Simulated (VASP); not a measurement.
# Bi2BrClO2 (P1) in VASP: single point with PBEsol

Aim: the single point of Bi2BrClO2 with PBEsol.

Program: VASP 6.6.1. These are calculated values, not measurements. Logs are shortened: lines on timing, memory, paths and dates and some standing lists are left out, and cuts for length are marked.

## (1) The cell of the first run

The typed cell holds 18 atoms: a = 5.583 Å, b = 7.849 Å, c = 8.827 Å, α = 90.00°, β = 108.43°, γ = 90.00°.

## (2) Single point, PBEsol (dynamics (nvt langevin) at 200 K, volume x 1.0, from the last frame before)

Input file INCAR:

```
SYSTEM = Bi2BrClO2
  ALGO = Normal
  EDIFF = 1E-6
  ENCUT = 520
  GGA = PS
  ISIF = 2
  ISMEAR = -1
  LASPH = .TRUE.
  LCHARG = .FALSE.
  LREAL = Auto
  LWAVE = .FALSE.
  NBANDS = 99
  NELM = 60
  PREC = Accurate
  SIGMA = 0.02
```

Input file KPOINTS:

```
Automatic mesh
0
Gamma
  2 2 2
  0.5 0.5 0.5
```

Input file POSCAR:

```
Bi2BrClO2
1.0
   -3.9474330000      3.9474330000      0.0000000000
    0.0000000000      0.0000000000     -7.8487820000
   -3.9474330000     -7.8948660000      0.0000000000
Bi Br Cl O
6 3 3 6
Direct
    0.1690328035      0.1555089694      0.3413814328
    0.5102688253      0.1494447164      0.0089359338
    0.8276136247      0.1577119864      0.6635156738
    0.3393179821      0.8199639129      0.6702345550
    0.6638772590      0.8427728022      0.3272491262
   -0.0057603680      0.8428919290     -0.0042831210
    0.3392830227      0.3517408179      0.6661610216
    0.6711241626      0.3526850408      0.3382269777
    0.0289023272      0.3536158859      0.0018130770
    0.1448004311      0.6839969565      0.3360416757
    0.5256985151      0.6644943126      0.0127022633
    0.8507828590      0.6763841829      0.6558701989
    0.5053834564      0.9971837669      0.5049875873
    0.8454798346      0.9911940477      0.1741932035
    0.1804614121      1.0014715659      0.8290244994
    0.0068437725      0.9943527544      0.5016859480
    0.3343654809      1.0008126102      0.1656650453
    0.6777244858      0.9866732189      0.8395765045
```

Potentials or basis: VASP PAW PBE potentials, release 64 (Bi_d, Br, Cl, O).

On the command line:

```bash
cat potpaw_PBE.64/Bi_d/POTCAR potpaw_PBE.64/Br/POTCAR potpaw_PBE.64/Cl/POTCAR potpaw_PBE.64/O/POTCAR > POTCAR
mpirun -np 1 vasp_std > vasp.out
```

OUTCAR:

```text
SYSTEM = Bi2BrClO2
   EDIFF = 1E-6
   ENCUT = 520
   GGA = PS
   ISIF = 2
   ISMEAR = -1
   LASPH = .TRUE.
   LREAL = Auto
   NELM = 60
   PREC = Accurate

 ion  position               nearest neighbor table
   1  0.169  0.156  0.341-  16 2.29  14 2.33  13 2.33  17 2.37   7 3.13   8 3.17   8 3.21   9 3.25
                             5 3.71   5 3.73   6 3.79   4 3.81   3 3.87   3 3.89   2 3.91
   2  0.510  0.149  0.009-  17 2.26  15 2.33  14 2.33  18 2.37   9 3.11   8 3.19   7 3.28   9 3.33
                             5 3.59   6 3.65   6 3.73   4 3.84   1 3.91
   3  0.828  0.158  0.664-  13 2.28  16 2.36  15 2.39  18 2.40   8 3.12   7 3.13   9 3.23   7 3.23
                             6 3.72   5 3.75   4 3.82   1 3.87   4 3.88   1 3.89
   4  0.339  0.820  0.670-  15 2.36  18 2.39  13 2.40  16 2.41  12 2.92  10 3.00  12 3.11  11 3.12
                             1 3.81   3 3.82   2 3.84   6 3.87   3 3.88
   5  0.664  0.843  0.327-  14 2.25  17 2.30  16 2.36  13 2.36  10 2.94  11 2.98  12 3.05  10 3.18
                             2 3.59   1 3.71   1 3.73   3 3.75   6 3.92
   6  0.994  0.843  0.996-  18 2.18  14 2.31  17 2.36  15 2.40  11 3.01  10 3.11  12 3.14  11 3.24
                             2 3.65   3 3.72   2 3.73   1 3.79   4 3.87   5 3.92
   7  0.339  0.352  0.666-   1 3.13   3 3.13   3 3.23   2 3.28
   8  0.671  0.353  0.338-   3 3.12   1 3.17   2 3.19   1 3.21
   9  0.029  0.354  0.002-   2 3.11   3 3.23   1 3.25   2 3.33
  10  0.145  0.684  0.336-   5 2.94   4 3.00   6 3.11   5 3.18
  11  0.526  0.664  0.013-   5 2.98   6 3.01   4 3.12   6 3.24
  12  0.851  0.676  0.656-   4 2.92   5 3.05   4 3.11   6 3.14
  13  0.505  0.997  0.505-   3 2.28   1 2.33   5 2.36   4 2.40
  14  0.845  0.991  0.174-   5 2.25   6 2.31   1 2.33   2 2.33
  15  0.180  0.001  0.829-   2 2.33   4 2.36   3 2.39   6 2.40
  16  0.007  0.994  0.502-   1 2.29   5 2.36   3 2.36   4 2.41
  17  0.334  0.001  0.166-   2 2.26   5 2.30   6 2.36   1 2.37
  18  0.678  0.987  0.840-   6 2.18   2 2.37   4 2.39   3 2.40

  LATTYP: Found a base centered orthorhombic cell.
 ALAT       =     5.5825132852
 B/A-ratio  =     3.0000000000
 C/A-ratio  =     1.4059584992

  Lattice vectors:

 A1 = (   7.8948660000,   3.9474330000,   0.0000000000)
 A2 = (  -3.9474330000,  -7.8948660000,   0.0000000000)
 A3 = (   0.0000000000,   0.0000000000,  -7.8487820000)

Analysis of symmetry for initial positions (statically):
=====================================================================
 Subroutine PRICEL returns:
 Original cell was already a primitive cell.

 Routine SETGRP: Setting up the symmetry group for a
 base centered orthorhombic supercell.

 Subroutine GETGRP returns: Found  1 space group operations
 (whereof  1 operations were pure point group operations)
 out of a pool of  8 trial point group operations.

The static configuration has the point symmetry C_1 .

Analysis of symmetry for dynamics (positions and initial velocities):
=====================================================================
 Subroutine PRICEL returns:
 Original cell was already a primitive cell.

 Routine SETGRP: Setting up the symmetry group for a
 base centered orthorhombic supercell.

 Subroutine GETGRP returns: Found  1 space group operations
 (whereof  1 operations were pure point group operations)
 out of a pool of  8 trial point group operations.

The dynamic configuration has the point symmetry C_1 .

 Subroutine INISYM returns: Found  1 space group operations
 (whereof  1 operations are pure point group operations),
 and found     1 'primitive' translations

----------------------------------------------------------------------------------------

                                     Primitive cell

  volume of cell :     366.9045

  direct lattice vectors                    reciprocal lattice vectors
    -3.947433000  3.947433000  0.000000000    -0.168886126  0.084443063  0.000000000
     0.000000000  0.000000000 -7.848782000     0.000000000  0.000000000 -0.127408304
    -3.947433000 -7.894866000  0.000000000    -0.084443063 -0.084443063  0.000000000

  length of vectors
     5.582513285  7.848782000  8.826728525     0.188820429  0.127408304  0.119420525

  position of ions in fractional coordinates (direct lattice)
     0.169032804  0.155508969  0.341381433
     0.510268825  0.149444716  0.008935934
     0.827613625  0.157711986  0.663515674
     0.339317982  0.819963913  0.670234555
     0.663877259  0.842772802  0.327249126
     0.994239632  0.842891929  0.995716879
[... 10 lines left out ...]
     0.334365481  0.000812610  0.165665045
     0.677724486  0.986673219  0.839576505

  ion indices of the primitive-cell ions
   primitive index   ion index
                 1           1
                 2           2
                 3           3
                 4           4
                 5           5
                 6           6
[... 10 lines left out ...]
                17          17
                18          18

----------------------------------------------------------------------------------------

 KPOINTS: Automatic mesh

Automatic generation of k-mesh.
 Grid dimensions read from file:
 generate k-points for:    2    2    2

 Generating k-lattice:

  Cartesian coordinates                     Fractional coordinates (reciprocal lattice)
    -0.084443063  0.042221531  0.000000000     0.500000000  0.000000000  0.000000000
     0.000000000  0.000000000 -0.063704152     0.000000000  0.500000000  0.000000000
    -0.042221531 -0.042221531  0.000000000     0.000000000  0.000000000  0.500000000

  Length of vectors
     0.094410214  0.063704152  0.059710262

  Shift w.r.t. Gamma in fractional coordinates (k-lattice)
     0.500000000  0.500000000  0.500000000

 Subroutine IBZKPT returns following result:
 ===========================================

 Found      8 irreducible k-points:

 Following reciprocal coordinates:
            Coordinates               Weight
  0.250000  0.250000  0.250000      2.000000
 -0.250000  0.250000 -0.250000      2.000000
  0.250000 -0.250000  0.500000      2.000000
 -0.250000 -0.250000  0.500000      2.000000
 -0.250000  0.250000  0.250000      2.000000
  0.250000  0.250000 -0.250000      2.000000
 -0.250000 -0.250000  0.000000      2.000000
  0.250000 -0.250000  0.000000      2.000000
   k-points           NKPTS =      8   k-points in BZ     NKDIM =      8   number of bands    NBANDS=     99
   number of dos      NEDOS =    301   number of ions     NIONS =     18
   total plane-waves  NPLWV = 176400
   dimension x,y,z NGX =    42 NGY =   60 NGZ =   70
   dimension x,y,z NGXF=    84 NGYF=  120 NGZF=  140
   ions per type =               6   3   3   6
   NGX,Y,Z   is equivalent  to a cutoff of  12.51, 12.71, 13.18 a.u.
   NGXF,Y,Z  is equivalent  to a cutoff of  25.02, 25.42, 26.37 a.u.
 SYSTEM =  Bi2BrClO2
   PREC   = accura    normal or accurate (medium, high low for compatibility)
   ISTART =      0    job   : 0-new  1-cont  2-samecut
   ICHARG =      2    charge: 1-file 2-atom 10-const
   ISPIN  =      1    spin polarized calculation?
   LNONCOLLINEAR =      F non collinear calculations
   LSORBIT =      F    spin-orbit coupling
   LASPH  =      T    aspherical Exc in radial PAW
   ENCUT  =  520.0 eV  38.22 Ry    6.18 a.u.  10.38 14.59 16.41*2*pi/ulx,y,z
   NELM   =     60;   NELMIN=  2; NELMDL= -5     # of ELM steps
   EDIFF  = 0.1E-05   stopping-criterion for ELM
   LREAL  =      T    real-space projection
   EDIFFG = 0.1E-04   stopping-criterion for IOM
   NSW    =      0    number of steps for IOM
   IBRION =     -1    ionic relax: 0-MD 1-quasi-New 2-CG
   NFREE  =      0    steps in history (QN), initial steepest desc. (CG)
   ISIF   =      2    stress and relaxation
   ISYM   =      2    0-nonsym 1-usesym 2-fastsym
   POTIM  = 0.5000    time-step for ionic-motion
   TEBEG  =    0.0;   TEEND  =   0.0 temperature during run
   PSTRESS=    0.0 pullay stress
   NELECT =     168.0000    total number of electrons
   NUPDOWN=      -1.0000    fix difference up-down
   EMIN   =  10.00;   EMAX   =-10.00  energy-range for DOS
   EFERMI =   0.00;   METHOD = LEGACY
   ISMEAR =    -1;   SIGMA  =   0.02  broadening in eV -4-tet -1-fermi 0-gaus
   EFERMI_NEDOS =   21; number of points for ismear=-14 and -15
   IALGO  =     38    algorithm
   IMIX   =      4    mixing-type and parameters
     AMIX     =   0.40;   BMIX     =  1.00
     AMIX_MAG =   1.60;   BMIX_MAG =  1.00
  volume/ion in A,a.u.               =      20.38       137.56
  Fermi-wavevector in a.u.,A,eV,Ry     =   1.261809  2.384473 21.662674  1.592162
  Thomas-Fermi vector in A             =   2.395249
   LORBIT       =      0    0 simple, 1 ext, 2 COOP (PROOUT), +10 PAW based schemes
   GGA     = PS    functional components
   LHFCALC =     F    Hartree Fock is set to
   AEXX    =    0.0000 exact exchange contribution
   IVDW    =     0    specifies the selected vdW correction
   LEPSILON=     F    determine dielectric tensor
   LRPA    =     F    only Hartree local field effects (RPA)
 non-spin polarized calculation
  energy-cutoff  :      520.00
  volume of cell :      366.90
 maximum number of plane-waves:      9896
 NGX is ok and might be reduce to    42
   NGX = 21   NGY = 29   NGZ = 33

 number of electron     167.9999995 magnetization

 Free energy of the ion-electron system (eV)
  ---------------------------------------------------
  ext. energy  EPLUGINS =         0.00000000
  ---------------------------------------------------
  free energy    TOTEN  =       -90.82345023 eV

  energy without entropy =      -90.82345023  energy(sigma->0) =      -90.82345023

 E-fermi :   4.2886     XC(G=0): -10.1573

 val. band max:        3.8300744597   @ k =  -0.2500  -0.2500   0.5000
 cond. band min:       7.1690388112   @ k =   0.2500   0.2500  -0.2500
 fundamental gap:      3.3389643516
 Fermi energy:         4.2885936308

 k-point     1 :       0.2500    0.2500    0.2500
  band No.  band energies     occupation
      1     -18.1138      2.00000
      2     -18.0839      2.00000
      3     -18.0726      2.00000
      4     -18.0579      2.00000
      5     -18.0163      2.00000
      6     -18.0084      2.00000
[... 781 lines left out ...]
     95       9.1985      0.00000
     96       9.2853      0.00000
 [bands above 96 left out]

------------------------ aborting loop because EDIFF is reached ----------------------------------------

  FORCE on cell =-STRESS in cart. coord.  units (eV):
  Direction    XX          YY          ZZ          XY          YZ          ZX
  --------------------------------------------------------------------------------------
  -------------------------------------------------------------------------------------
  Total       -5.3506163     -6.1294274     -2.2701681      0.8784839     -0.4768963     -1.0931960
  in kB      -23.3647604    -26.7656277     -9.9132384      3.8361127     -2.0824829     -4.7737047
  external PRESSURE =     -20.0145422 kB  Pullay stress =       0.0000000 kB

 VOLUME and BASIS-vectors are now :
 -----------------------------------------------------------------------------
  energy-cutoff  :      520.00
  volume of cell :      366.90
      direct lattice vectors                 reciprocal lattice vectors
    -3.947433000  3.947433000  0.000000000    -0.168886126  0.084443063  0.000000000
     0.000000000  0.000000000 -7.848782000     0.000000000  0.000000000 -0.127408304
    -3.947433000 -7.894866000  0.000000000    -0.084443063 -0.084443063  0.000000000

 POSITION                                       TOTAL-FORCE (eV/Angst)
 -----------------------------------------------------------------------------------
     -2.01483     -2.02792     -1.22056        -0.184970     -0.049500      0.147415
     -2.04953      1.94370     -1.17296         0.609184      0.279376     -0.305052
     -5.88613     -1.97142     -1.23785        -0.444578      0.173961      0.435985
     -3.98514     -3.95198     -6.43572         0.379032     -0.054534     -0.955484
     -3.91241      0.03702     -6.61474        -0.492945     -0.364543      0.514070
     -7.85522     -3.93636     -6.61568        -0.554889      0.263525      0.424321
[... 10 lines left out ...]
     -1.97384      0.01198     -0.00638        -0.062495     -0.018654     -0.032960
     -5.98944     -3.95307     -7.74418         0.339329      0.172398     -0.501927
 -----------------------------------------------------------------------------------
    total drift:                                0.032618     -0.008827     -0.006429

  FREE ENERGIE OF THE ION-ELECTRON SYSTEM (eV)
  ---------------------------------------------------
  free  energy   TOTEN  =       -90.8234502332 eV

  energy  without entropy=      -90.8234502332  energy(sigma->0) =      -90.82345023
```

Run time: 9.3 min. Hardware: 1 thread of Oxide Virtual Turin-like, shared host; peak memory 0.49 GiB.

Results:

| Quantity | Value |
| --- | --- |
| Free energy | -90.8235 eV |
| Pressure | -2.0 GPa |
| Largest force | 1.029 eV/Å |
| Band gap on the k mesh | 3.34 eV, indirect (least direct gap 3.46 eV) |

Forces on the atoms (eV/Å):
```
Bi  -0.185 -0.050  0.147
Bi   0.609  0.279 -0.305
Bi  -0.445  0.174  0.436
Bi   0.379 -0.055 -0.955
Bi  -0.493 -0.365  0.514
Bi  -0.555  0.264  0.424
Br  -0.040 -0.006 -0.010
Br  -0.026  0.034  0.150
Br   0.144 -0.136  0.154
Cl  -0.299  0.187  0.271
Cl   0.218  0.169 -0.145
Cl  -0.102 -0.321  0.124
O    0.182 -0.114 -0.004
O    0.383  0.240 -0.470
O   -0.100 -0.285  0.413
O    0.053 -0.170 -0.209
O   -0.062 -0.019 -0.033
O    0.339  0.172 -0.502
```

Levels at points of the mesh, in eV from the valence-band top:
```csv
k point,band 81,band 82,band 83,band 84,band 85,band 86,band 87,band 88
"(0.25, 0.25, 0.25)",-0.34,-0.28,-0.11,-0.02,3.64,3.86,4.02,4.10
```

Caveat: the k points lie up to 0.59 Å⁻¹ apart; the PAW data sets were made with another functional, which shifts forces and pressure a little; spin-orbit coupling is left out, which moves the levels of the heavy elements. A k mesh can miss the band edges.
